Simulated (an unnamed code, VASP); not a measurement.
# BiTeBr in two plane-wave programs

Wanted: the spread between two codes on one cell, functional and k mesh. The structure shown is the end of the VASP relaxation below.

Method: plane waves, with VASP 6.6.1 beside it; single point at LDA and single point at PBEsol with D3(BJ), in the unnamed code.

## Step 1: The structure

The structure is trigonal, space group P3m1 (No. 156). Conventional cell: a = 4.214 Å, b = 4.214 Å, c = 6.266 Å, α = 90.00°, β = 90.00°, γ = 120.00°. Bi has 3 Te at 2.99 Å and 3 Br at 3.07 Å nearest. Nearest to Te lie 3 Bi at 2.99 Å. Br has 3 Bi at 3.07 Å nearest. Farther neighbours and most contacts between anions are not listed.

## Step 2: VASP: relaxation, LDA

This run makes the geometry at which the two programs are then compared.

Lines of VASP's logs that name or quote its potential files are left out.

Contents of INCAR:

```
SYSTEM = BiTeBr
PREC = Accurate
ENCUT = 450
EDIFF = 1E-06
NELM = 100
ISMEAR = 0
SIGMA = 0.03
LREAL = .FALSE.
ALGO = Normal
GGA = CA
NBANDS = 20
LORBIT = 11
LWAVE = .FALSE.
LCHARG = .FALSE.
KPAR = 2
IBRION = 2
NSW = 30
ISIF = 4
EDIFFG = -0.01
```

Contents of POSCAR:

```
BiTeBr
1.0
    4.2121883510      0.0000000000      0.0000000000
   -2.1060941755      3.6478621174      0.0000000000
    0.0000000000      0.0000000000      6.2719654861
Bi Te Br
1 1 1
Direct
    0.0000000000      0.0000000000      0.0066121310
    0.3333333333      0.6666666667      0.2814766287
    0.6666666667      0.3333333333      0.7119112402
```

Contents of KPOINTS:

```
Automatic mesh
0
Gamma
6 6 4
0 0 0
```

Potentials, in the order of the species: Bi_d, Te and Br (LDA family, release 64).

On the command line:

```
$ mpirun -np 2 vasp_std
```

Numbers of over 12 decimals in the logs are rounded to 6 here.

The program printed:

```text
[banner, memory and clock lines left out]
running    2 mpi-ranks, on    1 nodes
 distrk:  each k-point on    1 cores,    2 groups
 distr:  one band on    1 cores,    1 groups

 POSCAR found type information on POSCAR BiTeBr
 POSCAR found :  3 types and       3 ions
 LDA part: xc-table for (Slater(with rela. corr.)+CA(PZ))
 , standard interpolation
 POSCAR, INCAR and KPOINTS ok, starting setup
 FFT: planning ... GRIDC
 FFT: planning ... GRID_SOFT
 FFT: planning ... GRID
 WAVECAR not read
 entering main loop
       N       E                     dE             d eps       ncg     rms          rms(c)
DAV:   1     0.217829350807E+03    0.21783E+03   -0.12060E+04   960   0.119E+03
DAV:   2     0.821519125939E+01   -0.20961E+03   -0.20203E+03  1120   0.307E+02
DAV:   3    -0.114944308183E+02   -0.19710E+02   -0.19168E+02  1216   0.103E+02
DAV:   4    -0.120915676586E+02   -0.59714E+00   -0.59651E+00  1112   0.210E+01
DAV:   5    -0.121147317992E+02   -0.23164E-01   -0.23163E-01  1392   0.405E+00    0.613E+00
DAV:   6    -0.118639134603E+02    0.25082E+00   -0.75054E-01  1152   0.503E+00    0.422E+00
DAV:   7    -0.118564787883E+02    0.74347E-02   -0.19079E-01  1144   0.202E+00    0.135E+00
DAV:   8    -0.118534066333E+02    0.30722E-02   -0.16830E-02  1104   0.863E-01    0.455E-01
DAV:   9    -0.118533897912E+02    0.16842E-04   -0.28432E-03  1112   0.331E-01    0.986E-02
DAV:  10    -0.118533607238E+02    0.29067E-04   -0.18768E-04  1300   0.817E-02    0.564E-02
DAV:  11    -0.118533690866E+02   -0.83628E-05   -0.50734E-05  1148   0.346E-02    0.194E-02
DAV:  12    -0.118533683154E+02    0.77123E-06   -0.39385E-06  1076   0.123E-02
   1 F= -.11853368E+02 E0= -.11853368E+02  d E =-.118534E+02
[...]
2 F= -.11854236E+02 E0= -.11854236E+02  d E =-.867786E-03
[...]
3 F= -.11854429E+02 E0= -.11854429E+02  d E =-.106069E-02
[...]
4 F= -.11854708E+02 E0= -.11854708E+02  d E =-.279281E-03
 trial-energy change:   -0.000279  1 .order   -0.000282   -0.000333   -0.000231
 step:   3.7377(harm=  3.7377)  dis= 0.00662  next Energy=   -11.854972 (dE=-0.543E-03)
 bond charge predicted
       N       E                     dE             d eps       ncg     rms          rms(c)
DAV:   1    -0.118543295274E+02    0.37936E-03   -0.27212E-01  1016   0.297E+00    0.171E-01
DAV:   2    -0.118550404894E+02   -0.71096E-03   -0.10530E-02  1072   0.828E-01    0.732E-02
DAV:   3    -0.118549998632E+02    0.40626E-04   -0.48416E-04  1360   0.174E-01    0.501E-02
DAV:   4    -0.118549680965E+02    0.31767E-04   -0.56663E-05  1124   0.751E-02    0.188E-02
DAV:   5    -0.118549653757E+02    0.27208E-05   -0.16380E-05  1312   0.354E-02    0.533E-03
DAV:   6    -0.118549653967E+02   -0.21011E-07   -0.15257E-06   704   0.950E-03
   5 F= -.11854965E+02 E0= -.11854965E+02  d E =-.536386E-03
 curvature:  -2.31 expect dE=-0.384E-04 dE for cont linesearch -0.199E-09
 trial: gam= 0.06066 g(F)=  0.180E-05 g(S)=  0.148E-04 ort = 0.176E-06 (trialstep = 0.167E+01)
 search vector abs. value=  0.180E-04
 reached required accuracy - stopping structural energy minimisation
```

Hardware: 2 MPI ranks of AMD EPYC 7R43 (Zen 3), shared host.

Parts of OUTCAR (step 2):

```text
ion  position               nearest neighbor table
   1  0.000  0.000  0.007-   2 2.98   2 2.98   2 2.98   3 3.05   3 3.05   3 3.05
   2  0.333  0.667  0.281-   1 2.98   1 2.98   1 2.98
   3  0.667  0.333  0.712-   1 3.05   1 3.05   1 3.05

  LATTYP: Found a hexagonal cell.
 ALAT       =     4.2121883510
 C/A-ratio  =     1.4890040434

 Subroutine GETGRP returns: Found  6 space group operations
 (whereof  6 operations were pure point group operations)

The static configuration has the point symmetry C_3v.

 Found     24 irreducible k-points:

   k-points           NKPTS =     24   k-points in BZ     NKDIM =     24   number of bands    NBANDS=     20

   dimension x,y,z NGX =    30 NGY =   30 NGZ =   48
   dimension x,y,z NGXF=    60 NGYF=   60 NGZF=   96

   ENCUT  =  450.0 eV  33.07 Ry    5.75 a.u.   7.29  7.29 10.85*2*pi/ulx,y,z

   NELECT =      28.0000    total number of electrons

 k-points in reciprocal lattice and weights: Automatic mesh
   0.00000000  0.00000000  0.00000000       0.007
   0.16666667 -0.00000000  0.00000000       0.042
   0.33333333 -0.00000000  0.00000000       0.042
   0.50000000 -0.00000000  0.00000000       0.021
   0.16666667  0.16666667  0.00000000       0.042
   0.33333333  0.16666667  0.00000000       0.083
   0.33333333  0.33333333  0.00000000       0.014
   0.00000000  0.00000000  0.25000000       0.014
   0.16666667 -0.00000000  0.25000000       0.042
[...]
0.33333333  0.16666667  0.50000000       0.083
   0.33333333  0.33333333  0.50000000       0.014

 average (electrostatic) potential at core
       1-106.4140       2 -90.1791       3 -66.8197

 E-fermi :   4.7605

 k-point     1 :       0.0000    0.0000    0.0000
  band No.  band energies     occupation
    ...
     10       2.2921      2.00000
     11       2.2921      2.00000
     12       3.4296      2.00000
     13       3.6207      2.00000
     14       3.6207      2.00000
     15       6.0824      0.00000
     16       6.7961      0.00000
     17       6.7961      0.00000
     18      10.8645      0.00000
     19      11.3387      0.00000
    ...

 k-point     2 :       0.1667   -0.0000    0.0000
  band No.  band energies     occupation
    ...
     10       1.7428      2.00000
     11       1.9540      2.00000
     12       3.5756      2.00000
     13       3.5939      2.00000
     14       4.0279      2.00000
     15       6.1201      0.00000
     16       6.9159      0.00000
     17       6.9767      0.00000
     18      10.0718      0.00000
     19      11.0660      0.00000
    ...

 k-point     3 :       0.3333   -0.0000    0.0000
  band No.  band energies     occupation
    ...
     10       0.8752      2.00000
     11       1.4369      2.00000
     12       2.5353      2.00000
     13       3.4716      2.00000
     14       3.9962      2.00000
     15       6.0995      0.00000
     16       7.0930      0.00000
     17       7.9759      0.00000
     18       8.9743      0.00000
     19      11.8120      0.00000
    ...

  Total        0.2865455      0.2865455      0.2493817      0.0000000      0.0000000      0.0000000
  in kB        4.7638082      4.7638082      4.1459618      0.0000000      0.0000000      0.0000000
  external PRESSURE =       4.5578594 kB  Pullay stress =       0.0000000 kB

  energy-cutoff  :      450.00
  volume of cell :       96.37
      direct lattice vectors                 reciprocal lattice vectors
     4.214350151  0.000000000  0.000000000     0.237284507  0.136996274  0.000000000
    -2.107175076  3.649734292  0.000000000    -0.000000000  0.273992549  0.000000000
     0.000000000 -0.000000000  6.265532580     0.000000000 -0.000000000  0.159603352

 POSITION                                       TOTAL-FORCE (eV/Angst)
 -----------------------------------------------------------------------------------
     -0.00000     -0.00000      0.04271        -0.000000      0.000000     -0.004947
     -0.00000      2.43316      1.78018         0.000000     -0.000000      0.001912
      2.10718      1.21658      4.44265        -0.000000     -0.000000      0.003035
 -----------------------------------------------------------------------------------
    total drift:                                0.000000      0.000000     -0.000206

  FREE ENERGIE OF THE ION-ELECTRON SYSTEM (eV)
  ---------------------------------------------------
  free  energy   TOTEN  =       -11.8549653967 eV

  energy  without entropy=      -11.8549653967  energy(sigma->0) =      -11.85496540

 reached required accuracy - stopping structural energy minimisation

 total charge
# of ion       s       p       d       tot
------------------------------------------
    1        1.618   1.121   9.954  12.694
    2        1.413   1.930   0.029   3.371
    3        1.625   3.190   0.016   4.831
--------------------------------------------------
tot          4.657   6.241   9.998  20.895

[... 3 further parts left out ...]
```

CONTCAR:

```
BiTeBr
   1.00000000000000
     4.2143501514596711    0.0000000000000000    0.0000000000000000
    -2.1071750757298355    3.6497342915082394    0.0000000000000000
     0.0000000000000000   -0.0000000000000000    6.2655325795787711
  Bi              Te              Br
     1     1     1
Direct
     0.0000000000000000    0.0000000000000000    0.0068162240446200
     0.3333333332999970    0.6666666667000030    0.2841222564917714
     0.6666666667000030    0.3333333332999970    0.7090615193636067
```

## Step 3: unnamed code: single point, LDA

The unnamed code runs on its default PAW (the set named soft_2) files.

The same cell, functional (in two slightly different forms), mesh and smearing now go to the unnamed code, which takes its cutoff from its data sets.

Contents of input.yaml:

```yaml
crystal:
  lattice:
    - [4.21435015, 0.0, 0.0]
    - [-2.10717508, 3.64973429, 0.0]
    - [0.0, 0.0, 6.26553258]
  atoms:
    - { symbol: Bi, position: [0.0, 0.0, 0.00681622] }
    - { symbol: Te, position: [0.33333333, 0.66666667, 0.28412226] }
    - { symbol: Br, position: [0.66666667, 0.33333333, 0.70906152] }
hamiltonian:
  xc: lda
  pseudopotentials: { kind: paw }
kpoints:
  mp_grid: { grid: [6, 6, 4] }
scf:
  occupations: { method: gaussian, width: 0.03 }
  n_extra_bands: 4
output:
  forces: true
  stress: true
  eigenvalues: true
```

On the command line:

```
$ dft run input.yaml --threads 2 --pin off --max-ram 4608MiB --backend cpu --events-out ev --progress --plain --runs-dir out
```

The program printed:

```text
scf.n_extra_bands = 4 over 19 filled bands (N_el = 38.0): the run solves 23 bands
Engine: dft, aarch64-unknown-linux-gnu
Pseudopotentials: kind: paw
Pseudopotential: Bi, paw, valence charge 15, recommended cutoff 420 eV (normal), Bi.paw
Pseudopotential: Te, paw, valence charge 16, recommended cutoff 420 eV (normal), Te.paw
Pseudopotential: Br, paw, valence charge 7, recommended cutoff 420 eV (normal), Br.paw
Functional definition: SPW92
  exchange = slater_x
  correlation = pw_c
Crystal: 3 atoms, lattice volume = 96.372 Å³
Basis set: ecut = 420 eV, 1863 PW (Γ)
Bands: 23, of which v1, the nominal top of the filled ones, is band 19 counted from 1 (18 counted from 0)
Symmetry: 6 space group operations
Space group: P3m1 (ITA 156), of the structure as read, at distance tolerance 4.6e-5 Å
k-points: 24 of 144 (time reversal used)
Non-local potential: Bi, projectors of the file, l = 0: 2, l = 1: 2, l = 2: 2, l = 3: 2
Non-local potential: Te, projectors of the file, l = 0: 2, l = 1: 2, l = 2: 2, l = 3: 2
Non-local potential: Br, projectors of the file, l = 0: 2, l = 1: 2, l = 2: 2
PAW form: soft (Blöchl's): semilocal exchange-correlation on the pseudo side does not see the compensation charge
PAW frozen core: Bi, regenerated for the run's functional, and the local potential with it (the file was generated under x = pbe(κ = 0.804, μ = 0.219515), c = pbe(β = 0.066725))
PAW frozen core: Te, regenerated for the run's functional, and the local potential with it (the file was generated under x = pbe(κ = 0.804, μ = 0.219515), c = pbe(β = 0.066725))
PAW frozen core: Br, regenerated for the run's functional, and the local potential with it (the file was generated under x = pbe(κ = 0.804, μ = 0.219515), c = pbe(β = 0.066725))
PAW one-centre angular grid: Bi, 590 points (default); XC on 64 Gauss nodes
PAW one-centre angular grid: Te, 590 points (default); XC on 64 Gauss nodes
PAW one-centre angular grid: Br, 110 points (default); XC on 64 Gauss nodes
Initial density: superposition of atomic densities (neutral atoms: chi_scale 0, normalization atom), corrected by the library's trained network
Initial wavefunctions: pseudopotential atomic-orbital guess
Functional: x = slater, c = lda
SCF iter   1: F=—  HF=-21608.270910 eV  |F-HF|=—  |Δ(HF+E_count)|=         —  Δρ=3.83e-3  dr2=8.98e-3  ethr=1.77e-3  ⟨swp⟩=7.5  Hψ=2926  notcnv=0
preconditioner: auto → Resta (q_TF=auto, 2.336 Å⁻¹)  ε∞=4.2  [insulator: Δε(μ)=0.865 eV  Ē_g=8.982 eV  σ=0.030 eV  W_gap=1.00  n_scr=22 (ndim 8)  ℏωp=16.0 eV  f_vac=0.027  D(μ)=0.00/eV (n_scr^D=0)  ε∞_Penn≈4.2]
SCF iter   2: F=—  HF=-21608.267250 eV  |F-HF|=—  |Δ(HF+E_count)|=   3.66e-3  Δρ=2.15e-3  dr2=2.36e-3  ethr=2.36e-5  ⟨swp⟩=2.1  Hψ=1102  notcnv=0
SCF iter   3: F=—  HF=-21608.266808 eV  |F-HF|=—  |Δ(HF+E_count)|=   4.42e-4  Δρ=4.04e-4  dr2=2.47e-4  ethr=6.22e-6  ⟨swp⟩=2.4  Hψ=1018  notcnv=0
SCF iter   4: F=—  HF=-21608.266760 eV  |F-HF|=—  |Δ(HF+E_count)|=   4.84e-5  Δρ=1.24e-4  dr2=2.08e-5  ethr=6.51e-7  ⟨swp⟩=2.3  Hψ=804  notcnv=0
SCF iter   5: F=—  HF=-21608.266768 eV  |F-HF|=—  |Δ(HF+E_count)|=   8.29e-6  Δρ=3.12e-5  dr2=1.36e-6  ethr=5.47e-8  ⟨swp⟩=2.0  Hψ=1008  notcnv=0
SCF iter   6: F=—  HF=-21608.266768 eV  |F-HF|=—  |Δ(HF+E_count)|=   5.30e-8  Δρ=1.42e-5  dr2=2.92e-7  ethr=3.57e-9  ⟨swp⟩=2.0  Hψ=1008  notcnv=0
SCF iter   7: F=-21608.266768 eV  HF=-21608.266768 eV  |F-HF|=3.70e-9  |Δ(HF+E_count)|=   4.78e-8  Δρ=3.29e-6  dr2=1.49e-8  ethr=2.63e-10  ⟨swp⟩=6.6  Hψ=2581  notcnv=0
SCF 1 converged in 7 iterations: F = -21608.266768 eV  dr2 = 1.49e-8
  greatest PAW one-centre occupation: 0.999 electrons in one spin orbital (limit 2), on the Te atom at site 1 (counted from 0), in its partial waves of l = 2
SCF converged after 7 iterations
Free energy (F): -21608.266768 eV
Harris-Foulkes:  -21608.266768 eV  (|F-HF|=3.70e-9)
Internal energy: -21608.266768 eV  (E = F + TS)
E sigma→0 (E₀):  -21608.266768 eV
Fermi energy:    7.727480 eV
--- Per-component energies (eV) ---
  E_band       = -414.612865
  E_kinetic    = 618.471597
  E_local      = -3401.410133  (includes V_loc(G=0)·N_el)
  E_nonlocal   = 332.381285
  E_hartree    = 1537.306705
  E_xc         = -536.480910
  E_vxc        = -355.396490  (∫ρ·V_xc dr)
  E_paw        = -17023.051310  (= ΣΔE_a)
  E_vpaw       = -683.272886  (= ΣTr[D̂ρ^β])
  E_aug_tail   = -0.000735  (compensation charges beyond the density's cutoff)
  E_ewald      = -3136.363554
  E_core_change = 0.880288  (= ΣΔE_core)
  E_smearing   = -0.000000  (= −TS)
  E_closure    = 0.000000  (closes the sum)
  Σ components = -21608.266768   (vs F -21608.266768, Δ=0.00e0)
--- Forces (eV/Å), atoms counted from 1 ---
  atom   1  Bi    -0.00000000     0.00000000     0.03041814
  atom   2  Te     0.00000000     0.00000000    -0.04417898
  atom   3  Br     0.00000000     0.00000000     0.01375999
  max |Σ_I F_I| component: 8.45e-7 eV/Å
--- Stress (GPa, compression-positive) ---
        0.337757      -0.000000       0.000000
       -0.000000       0.337757      -0.000000
        0.000000      -0.000000       0.244178
  P = ⅓ Tr σ = 0.3066 GPa (3.066 kbar)
--- Band table (eV; the first three rows and the last of 24) ---
  k-point 0: bands = [... 15 lower, 5.0251, 6.1432, 6.3583, 6.3583, 8.8281, 9.5276, 9.5276, 13.5970]
  k-point 1: bands = [... 15 lower, 5.0022, 6.4626, 6.4626, 6.7171, 8.5683, 9.3161, 9.3161, 13.1468]
  k-point 2: bands = [... 15 lower, 4.9813, 6.5749, 6.5749, 7.2865, 8.1684, 9.1062, 9.1062, 12.7783]
  k-point 23: bands = [... 15 lower, 3.0416, 5.9245, 6.3900, 6.6891, 8.9435, 9.9106, 10.3308, 14.1693]
```

Elapsed: 3 s, on 2 threads of Arm Neoverse V1, shared host; peak memory 0.34 GiB; 5.7 s of CPU time.

In the SCF lines HF is the Harris–Foulkes energy and dr2 the Hartree energy of the density residual, in eV; the loop may stop once dr2 is under the threshold and the program's other checks hold. Hψ counts applications of the Hamiltonian.

The run ends at a pressure of 0.31 GPa, with forces up to 0.044 eV/Å.

## Step 4: Side by side

Known differences besides the PAW data sets themselves: the two LDA forms differ slightly; the data sets hold 38 valence electrons in the unnamed code (default PAW (the set named soft_2) files) and 28 in VASP; the cutoff is 420 eV in the unnamed code and 450 eV in VASP; the unnamed code makes its cores anew for this functional, VASP keeps those of its LDA data sets. Total energies have different zeros and are not compared.

Both answers:

```tsv
quantity	unnamed code	VASP	difference
pressure (GPa)	0.31	0.46	-0.15
gap on the k mesh (eV)	0.882	0.876	+0.006
```

At this near-relaxed geometry the largest component of a force difference is 46 meV/Å. The unnamed code's pressure holds a Pulay correction of 0.03 GPa; VASP's holds none.

## Step 5: Looking for the cause

The difference is large enough to ask for its cause, so further runs change the set-up of one program at a time, as the table lists.

```tsv
run	r.m.s. force difference (meV/Å)
as above	20
cores kept as stored, as VASP does, whose cores stay as stored	20
The unnamed code's larger PAW set (cutoff 800 eV)	18
norm-conserving potentials (cutoff 1120 eV)	22
```

Wall times of the further runs, in the table's order: the unnamed code 2.9 s, the unnamed code 10 s and the unnamed code 8.6 s, on 2 threads of Arm Neoverse V1, shared host.

## Step 6: VASP: relaxation, LDA

This run makes the geometry at which the two programs are then compared. The cell compared in this pair holds 99.31 Å³, against 96.37 Å³ for the pair before.

INCAR is that of step 2.

Contents of POSCAR:

```
BiTeBr
1.0
    4.2545247390      0.0000000000      0.0000000000
   -2.1272623695      3.6845265050      0.0000000000
    0.0000000000      0.0000000000      6.3350045391
Bi Te Br
1 1 1
Direct
    0.0000000000      0.0000000000      0.0066121310
    0.3333333333      0.6666666667      0.2814766287
    0.6666666667      0.3333333333      0.7119112402
```

KPOINTS is that of step 2.

On the command line:

```
$ mpirun -np 2 vasp_std
```

The program printed:

```text
[... set-up lines as in an earlier step ...]
 entering main loop
       N       E                     dE             d eps       ncg     rms          rms(c)
DAV:   1     0.219311972827E+03    0.21931E+03   -0.11823E+04   960   0.118E+03
DAV:   2     0.764712455658E+01   -0.21166E+03   -0.20511E+03  1076   0.314E+02
DAV:   3    -0.115105040137E+02   -0.19158E+02   -0.18906E+02  1176   0.104E+02
DAV:   4    -0.121140520769E+02   -0.60355E+00   -0.60263E+00  1136   0.215E+01
[...]
DAV:  10    -0.118540577005E+02    0.24055E-04   -0.18985E-04  1312   0.806E-02    0.643E-02
DAV:  11    -0.118540660921E+02   -0.83916E-05   -0.46587E-05  1104   0.338E-02    0.203E-02
DAV:  12    -0.118540651570E+02    0.93514E-06   -0.32856E-06   924   0.119E-02
   1 F= -.11854065E+02 E0= -.11854065E+02  d E =-.118541E+02
[...]
2 F= -.11854827E+02 E0= -.11854827E+02  d E =-.762117E-03
[...]
3 F= -.11855077E+02 E0= -.11855077E+02  d E =-.101189E-02
[...]
4 F= -.11855401E+02 E0= -.11855401E+02  d E =-.323971E-03
[...]
5 F= -.11855710E+02 E0= -.11855710E+02  d E =-.633382E-03
[...]
reached required accuracy - stopping structural energy minimisation
```

OUTCAR, selected parts (step 6):

```text
  Total       -0.2376869     -0.2376869     -0.1949699     -0.0000000      0.0000000      0.0000000
  in kB       -3.8347419     -3.8347419     -3.1455640     -0.0000000      0.0000000      0.0000000
  external PRESSURE =      -3.6050159 kB  Pullay stress =       0.0000000 kB

 POSITION                                       TOTAL-FORCE (eV/Angst)
 -----------------------------------------------------------------------------------
     -0.00000      0.00000      0.03947         0.000000      0.000000      0.007019
     -0.00000      2.45390      1.76883        -0.000000     -0.000000     -0.001895
      2.12514      1.22695      4.53939         0.000000     -0.000000     -0.005124
 -----------------------------------------------------------------------------------
    total drift:                                0.000000      0.000000      0.000691

  FREE ENERGIE OF THE ION-ELECTRON SYSTEM (eV)
  ---------------------------------------------------
  free  energy   TOTEN  =       -11.8557104275 eV

  energy  without entropy=      -11.8557104275  energy(sigma->0) =      -11.85571043

[... 2 parts as in an earlier step ...]

[... 2 further parts left out ...]
[key lines of the parts left out:]
E-fermi :   4.2804
```

(Continued in part 2 of 2.)

[Lines on the potential files, build, host, timing and source positions are cut from VASP's logs without a mark.]

[Logs are printed without paths, hosts, clocks, repeated set-up lines and the standing remarks that a program may print on its own settings, such as how far it seeks lower states.]

[Hosts, paths, dates, database ids (printed as entryN), source tags and the programs' standing remarks are cut or masked in the printed files.]
